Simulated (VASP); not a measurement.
# CaSiAu (P-6m2) in VASP: single point with PBEsol

Aim: the single point of CaSiAu with PBEsol.

Everything below comes from runs of VASP 6.6.1. Logs are shortened: lines on timing, memory, paths and dates and some standing lists are left out, and cuts for length are marked.

## Step 1: The cell of the first run

It takes space group P-6m2 (No. 187, hexagonal). Conventional cell: a = 3.650 Å, b = 3.650 Å, c = 3.325 Å, α = 90.00°, β = 90.00°, γ = 120.00°. Within 3.5 Å of Ca (site symmetry -6m2) lie 6 Si at 2.68 Å and 6 Au at 2.68 Å and 2 Ca at 3.33 Å. Si (site symmetry -6m2) has 3 Au at 2.11 Å and 6 Ca at 2.68 Å within 2.8 Å. Within 2.8 Å of Au (site symmetry -6m2) lie 3 Si at 2.11 Å and 6 Ca at 2.68 Å.

## Step 2: Single point, PBEsol (12.79 Å³/atom)

Contents of INCAR:

```
PREC = Accurate
ENCUT = 500
EDIFF = 1E-6
ISMEAR = -1
SIGMA = 0.05
LREAL = F
LASPH = T
NELM = 120
ALGO = Normal
ISIF = 2
LWAVE = F
LCHARG = T
GGA = PS
LELF = T
LVHAR = T
NBANDS = 20
GGA_COMPAT = F
```

Contents of KPOINTS:

```
Automatic mesh
0
Gamma
  10 10 9
```

Contents of POSCAR:

```
CaSiAu
1.0
    3.6500338243      0.0000000000      0.0000000000
   -1.8250169122      3.1610220165      0.0000000000
    0.0000000000      0.0000000000      3.3252292007
Ca Si Au
1 1 1
Direct
    0.0000000000      0.0000000000      0.0000000000
    0.6666666667      0.3333333333      0.5000000000
    0.3333333333      0.6666666667      0.5000000000
```

Potentials or basis: VASP PAW PBE potentials, release 64 (Ca_sv, Si, Au).

Launch:

```console
cat potpaw_PBE.64/Ca_sv/POTCAR potpaw_PBE.64/Si/POTCAR potpaw_PBE.64/Au/POTCAR > POTCAR
mpirun -np 1 vasp_std > vasp.out
```

OUTCAR:

```text
PREC = Accurate
   ENCUT = 500
   EDIFF = 1E-6
   ISMEAR = -1
   LREAL = F
   LASPH = T
   NELM = 120
   ISIF = 2
   GGA = PS

 ion  position               nearest neighbor table
   1  0.000  0.000  0.000-   2 2.68   3 2.68   2 2.68   3 2.68   2 2.68   2 2.68   3 2.68   3 2.68
                             2 2.68   2 2.68   3 2.68   3 2.68
   2  0.667  0.333  0.500-   3 2.11   3 2.11   3 2.11   1 2.68   1 2.68   1 2.68   1 2.68   1 2.68
                             1 2.68
   3  0.333  0.667  0.500-   2 2.11   2 2.11   2 2.11   1 2.68   1 2.68   1 2.68   1 2.68   1 2.68
                             1 2.68

  LATTYP: Found a hexagonal cell.
 ALAT       =     3.6500338243
 C/A-ratio  =     0.9110132565

  Lattice vectors:

 A1 = (   3.6500338243,   0.0000000000,   0.0000000000)
 A2 = (  -1.8250169122,   3.1610220165,   0.0000000000)
 A3 = (   0.0000000000,   0.0000000000,   3.3252292007)

Analysis of symmetry for initial positions (statically):
=====================================================================
 Subroutine PRICEL returns:
 Original cell was already a primitive cell.

 Routine SETGRP: Setting up the symmetry group for a
 hexagonal supercell.

 Subroutine GETGRP returns: Found 12 space group operations
 (whereof 12 operations were pure point group operations)
 out of a pool of 24 trial point group operations.

The static configuration has the point symmetry D_3h.

Analysis of symmetry for dynamics (positions and initial velocities):
=====================================================================
 Subroutine PRICEL returns:
 Original cell was already a primitive cell.

 Routine SETGRP: Setting up the symmetry group for a
 hexagonal supercell.

 Subroutine GETGRP returns: Found 12 space group operations
 (whereof 12 operations were pure point group operations)
 out of a pool of 24 trial point group operations.

The dynamic configuration has the point symmetry D_3h.

 Subroutine INISYM returns: Found 12 space group operations
 (whereof 12 operations are pure point group operations),
 and found     1 'primitive' translations

----------------------------------------------------------------------------------------

                                     Primitive cell

  volume of cell :      38.3660

  direct lattice vectors                    reciprocal lattice vectors
     3.650033824  0.000000000  0.000000000     0.273970064  0.158176690  0.000000000
    -1.825016912  3.161022017  0.000000000     0.000000000  0.316353380  0.000000000
     0.000000000  0.000000000  3.325229201     0.000000000  0.000000000  0.300731150

  length of vectors
     3.650033824  3.650033824  3.325229201     0.316353380  0.316353380  0.300731150

  position of ions in fractional coordinates (direct lattice)
     0.000000000  0.000000000  0.000000000
     0.666666667  0.333333333  0.500000000
     0.333333333  0.666666667  0.500000000

  ion indices of the primitive-cell ions
   primitive index   ion index
                 1           1
                 2           2
                 3           3

----------------------------------------------------------------------------------------

 KPOINTS: Automatic mesh

Automatic generation of k-mesh.
 Grid dimensions read from file:
 generate k-points for:   10   10    9

 Generating k-lattice:

  Cartesian coordinates                     Fractional coordinates (reciprocal lattice)
     0.027397006  0.015817669  0.000000000     0.100000000  0.000000000  0.000000000
     0.000000000  0.031635338  0.000000000     0.000000000  0.100000000  0.000000000
     0.000000000  0.000000000  0.033414572     0.000000000  0.000000000  0.111111111

  Length of vectors
     0.031635338  0.031635338  0.033414572

  Shift w.r.t. Gamma in fractional coordinates (k-lattice)
     0.000000000  0.000000000  0.000000000

 Subroutine IBZKPT returns following result:
 ===========================================

 Found     70 irreducible k-points:

 Following reciprocal coordinates:
            Coordinates               Weight
  0.000000  0.000000  0.000000      1.000000
  0.100000 -0.000000  0.000000      6.000000
  0.200000 -0.000000  0.000000      6.000000
  0.300000 -0.000000  0.000000      6.000000
  0.400000 -0.000000  0.000000      6.000000
  0.500000  0.000000  0.000000      3.000000
[... 16 lines left out ...]
  0.300000  0.100000  0.111111     24.000000
  0.400000  0.100000  0.111111     24.000000
 [... further k-points ...]
   k-points           NKPTS =     70   k-points in BZ     NKDIM =     70   number of bands    NBANDS=     20
   number of dos      NEDOS =    301   number of ions     NIONS =      3
   total plane-waves  NPLWV =  18816
   dimension x,y,z NGX =    28 NGY =   28 NGZ =   24
   dimension x,y,z NGXF=    56 NGYF=   56 NGZF=   48
   ions per type =               1   1   1
   NGX,Y,Z   is equivalent  to a cutoff of  12.75, 12.75, 12.00 a.u.
   NGXF,Y,Z  is equivalent  to a cutoff of  25.51, 25.51, 24.00 a.u.
 SYSTEM =  unknown system
   PREC   = accura    normal or accurate (medium, high low for compatibility)
   ISTART =      0    job   : 0-new  1-cont  2-samecut
   ICHARG =      2    charge: 1-file 2-atom 10-const
   ISPIN  =      1    spin polarized calculation?
   LNONCOLLINEAR =      F non collinear calculations
   LSORBIT =      F    spin-orbit coupling
   LASPH  =      T    aspherical Exc in radial PAW
   ENCUT  =  500.0 eV  36.75 Ry    6.06 a.u.   6.65  6.65  6.06*2*pi/ulx,y,z
   NELM   =    120;   NELMIN=  2; NELMDL= -5     # of ELM steps
   EDIFF  = 0.1E-05   stopping-criterion for ELM
   LREAL  =      F    real-space projection
   EDIFFG = 0.1E-04   stopping-criterion for IOM
   NSW    =      0    number of steps for IOM
   IBRION =     -1    ionic relax: 0-MD 1-quasi-New 2-CG
   NFREE  =      0    steps in history (QN), initial steepest desc. (CG)
   ISIF   =      2    stress and relaxation
   ISYM   =      2    0-nonsym 1-usesym 2-fastsym
   POTIM  = 0.5000    time-step for ionic-motion
   TEBEG  =    0.0;   TEEND  =   0.0 temperature during run
   PSTRESS=    0.0 pullay stress
   NELECT =      25.0000    total number of electrons
   NUPDOWN=      -1.0000    fix difference up-down
   EMIN   =  10.00;   EMAX   =-10.00  energy-range for DOS
   EFERMI =   0.00;   METHOD = LEGACY
   ISMEAR =    -1;   SIGMA  =   0.05  broadening in eV -4-tet -1-fermi 0-gaus
   EFERMI_NEDOS =   21; number of points for ismear=-14 and -15
   IALGO  =     38    algorithm
   IMIX   =      4    mixing-type and parameters
     AMIX     =   0.40;   BMIX     =  1.00
     AMIX_MAG =   1.60;   BMIX_MAG =  1.00
  volume/ion in A,a.u.               =      12.79        86.30
  Fermi-wavevector in a.u.,A,eV,Ry     =   1.419296  2.682080 27.407573  2.014400
  Thomas-Fermi vector in A             =   2.540331
   LORBIT       =      0    0 simple, 1 ext, 2 COOP (PROOUT), +10 PAW based schemes
   GGA     = PS    functional components
   LHFCALC =     F    Hartree Fock is set to
   AEXX    =    0.0000 exact exchange contribution
   IVDW    =     0    specifies the selected vdW correction
   LEPSILON=     F    determine dielectric tensor
   LRPA    =     F    only Hartree local field effects (RPA)
 non-spin polarized calculation
  energy-cutoff  :      500.00
  volume of cell :       38.37
 maximum number of plane-waves:      1008
 NGX is ok and might be reduce to    28
   NGX = 13   NGY = 13   NGZ = 13

 number of electron      25.0000000 magnetization

 Free energy of the ion-electron system (eV)
  ---------------------------------------------------
  ext. energy  EPLUGINS =         0.00000000
  ---------------------------------------------------
  free energy    TOTEN  =        -7.97454967 eV

  energy without entropy =       -7.96512339  energy(sigma->0) =       -7.96983653

 E-fermi :  11.7424     XC(G=0): -12.9681

 val. band max:       11.7145254758   @ k =   0.1000   0.1000   0.4444
 cond. band min:      11.7688091760   @ k =   0.3000  -0.0000   0.1111
 fundamental gap:      0.0542837002
 Fermi energy:        11.7423604610

 k-point     1 :       0.0000    0.0000    0.0000
  band No.  band energies     occupation
      1     -27.3171      2.00000
      2      -8.6423      2.00000
      3      -8.6423      2.00000
      4      -8.5783      2.00000
      5      -1.1425      2.00000
      6       2.9249      2.00000
[... 12 lines left out ...]
     19      19.2423      0.00000
     20      21.1213      0.00000

 k-point     2 :       0.1000   -0.0000    0.0000
  band No.  band energies     occupation
      1     -27.3124      2.00000
      2      -8.7002      2.00000
      3      -8.6475      2.00000
      4      -8.5789      2.00000
      5      -0.9323      2.00000
      6       2.8550      2.00000
[... 12 lines left out ...]
     19      18.7551      0.00000
     20      21.4362      0.00000

 k-point     3 :       0.2000   -0.0000    0.0000
  band No.  band energies     occupation
      1     -27.2999      2.00000
      2      -8.8429      2.00000
      3      -8.6611      2.00000
      4      -8.5806      2.00000
      5      -0.3616      2.00000
      6       2.7120      2.00000
[... 12 lines left out ...]
     19      19.3309      0.00000
     20      21.6793      0.00000

 k-point     4 :       0.3000   -0.0000    0.0000
  band No.  band energies     occupation
      1     -27.2845      2.00000
      2      -9.0048      2.00000
      3      -8.6779      2.00000
      4      -8.5824      2.00000
      5       0.3646      2.00000
      6       2.7198      2.00000
[... 12 lines left out ...]
     19      20.5721      0.00000
     20      21.4571      0.00000

 k-point     5 :       0.4000   -0.0000    0.0000
  band No.  band energies     occupation
      1     -27.2720      2.00000
      2      -9.1258      2.00000
      3      -8.6914      2.00000
      4      -8.5838      2.00000
      5       0.8527      2.00000
      6       3.2540      2.00000
[... 12 lines left out ...]
     19      20.5808      0.00000
     20      21.7944      0.00000
[... 353 lines left out ...]
      6       2.7484      2.00000
[... 12 lines left out ...]
     19      19.2493      0.00000
     20      21.8900      0.00000

 k-point    22 :       0.2000    0.1000    0.1111
  band No.  band energies     occupation
      1     -27.2829      2.00000
      2      -8.9227      2.00000
      3      -8.6854      2.00000
      4      -8.6622      2.00000
      5       0.2046      2.00000
      6       2.7063      2.00000
[... 12 lines left out ...]
     19      20.3030      0.00000
     20      21.4470      0.00000

 k-point    23 :       0.3000    0.1000    0.1111
  band No.  band energies     occupation
      1     -27.2697      2.00000
      2      -9.0437      2.00000
      3      -8.7106      2.00000
      4      -8.6595      2.00000
      5       0.7589      2.00000
      6       2.9471      2.00000
[... 12 lines left out ...]
     19      21.0325      0.00000
     20      21.5887      0.00000

 k-point    24 :       0.4000    0.1000    0.1111
  band No.  band energies     occupation
      1     -27.2615      2.00000
      2      -9.1146      2.00000
      3      -8.7271      2.00000
      4      -8.6568      2.00000
      5       1.0055      2.00000
      6       3.5149      2.00000
[... 12 lines left out ...]
     19      20.7707      0.00000
     20      22.1189      0.00000

 [... further k-points ...]
[... 5 lines left out ...]
  --------------------------------------------------------------------------------------
  -------------------------------------------------------------------------------------
  Total       35.1038370     35.1038370     17.4964115     -0.0000000      0.0000000      0.0000000
  in kB     1465.9500612   1465.9500612    730.6570378     -0.0000000      0.0000000      0.0000000
  external PRESSURE =    1220.8523867 kB  Pullay stress =       0.0000000 kB

 VOLUME and BASIS-vectors are now :
 -----------------------------------------------------------------------------
  energy-cutoff  :      500.00
  volume of cell :       38.37
      direct lattice vectors                 reciprocal lattice vectors
     3.650033824  0.000000000  0.000000000     0.273970064  0.158176690  0.000000000
    -1.825016912  3.161022017  0.000000000     0.000000000  0.316353380  0.000000000
     0.000000000  0.000000000  3.325229201     0.000000000  0.000000000  0.300731150

 POSITION                                       TOTAL-FORCE (eV/Angst)
 -----------------------------------------------------------------------------------
      0.00000      0.00000      0.00000        -0.000000      0.000000      0.000000
      1.82502      1.05367      1.66261         0.000000      0.000000      0.000000
     -0.00000      2.10735      1.66261        -0.000000     -0.000000      0.000000
 -----------------------------------------------------------------------------------
    total drift:                               -0.000001      0.000001     -0.000000

  FREE ENERGIE OF THE ION-ELECTRON SYSTEM (eV)
  ---------------------------------------------------
  free  energy   TOTEN  =        -7.9745496716 eV

  energy  without entropy=       -7.9651233883  energy(sigma->0) =       -7.96983653
```

Wall time 26 s (1 thread of Intel Xeon 8481C, shared host); peak memory 0.2 GiB.

Results:

| Property | Result |
| --- | --- |
| Free energy | -7.9745 eV |
| Pressure | 122.1 GPa |
| Band gap on the k mesh | zero (an odd number of electrons rules out a gap without spin polarisation) |

Caveat: the stress differs along the axes, from 73 to 147 GPa; the PAW data sets were made with another functional, which shifts forces and pressure a little; spin-orbit coupling is left out, which moves the levels of the heavy elements.

The gap in the log of VASP goes by the Fermi energy; the results here count the filled bands.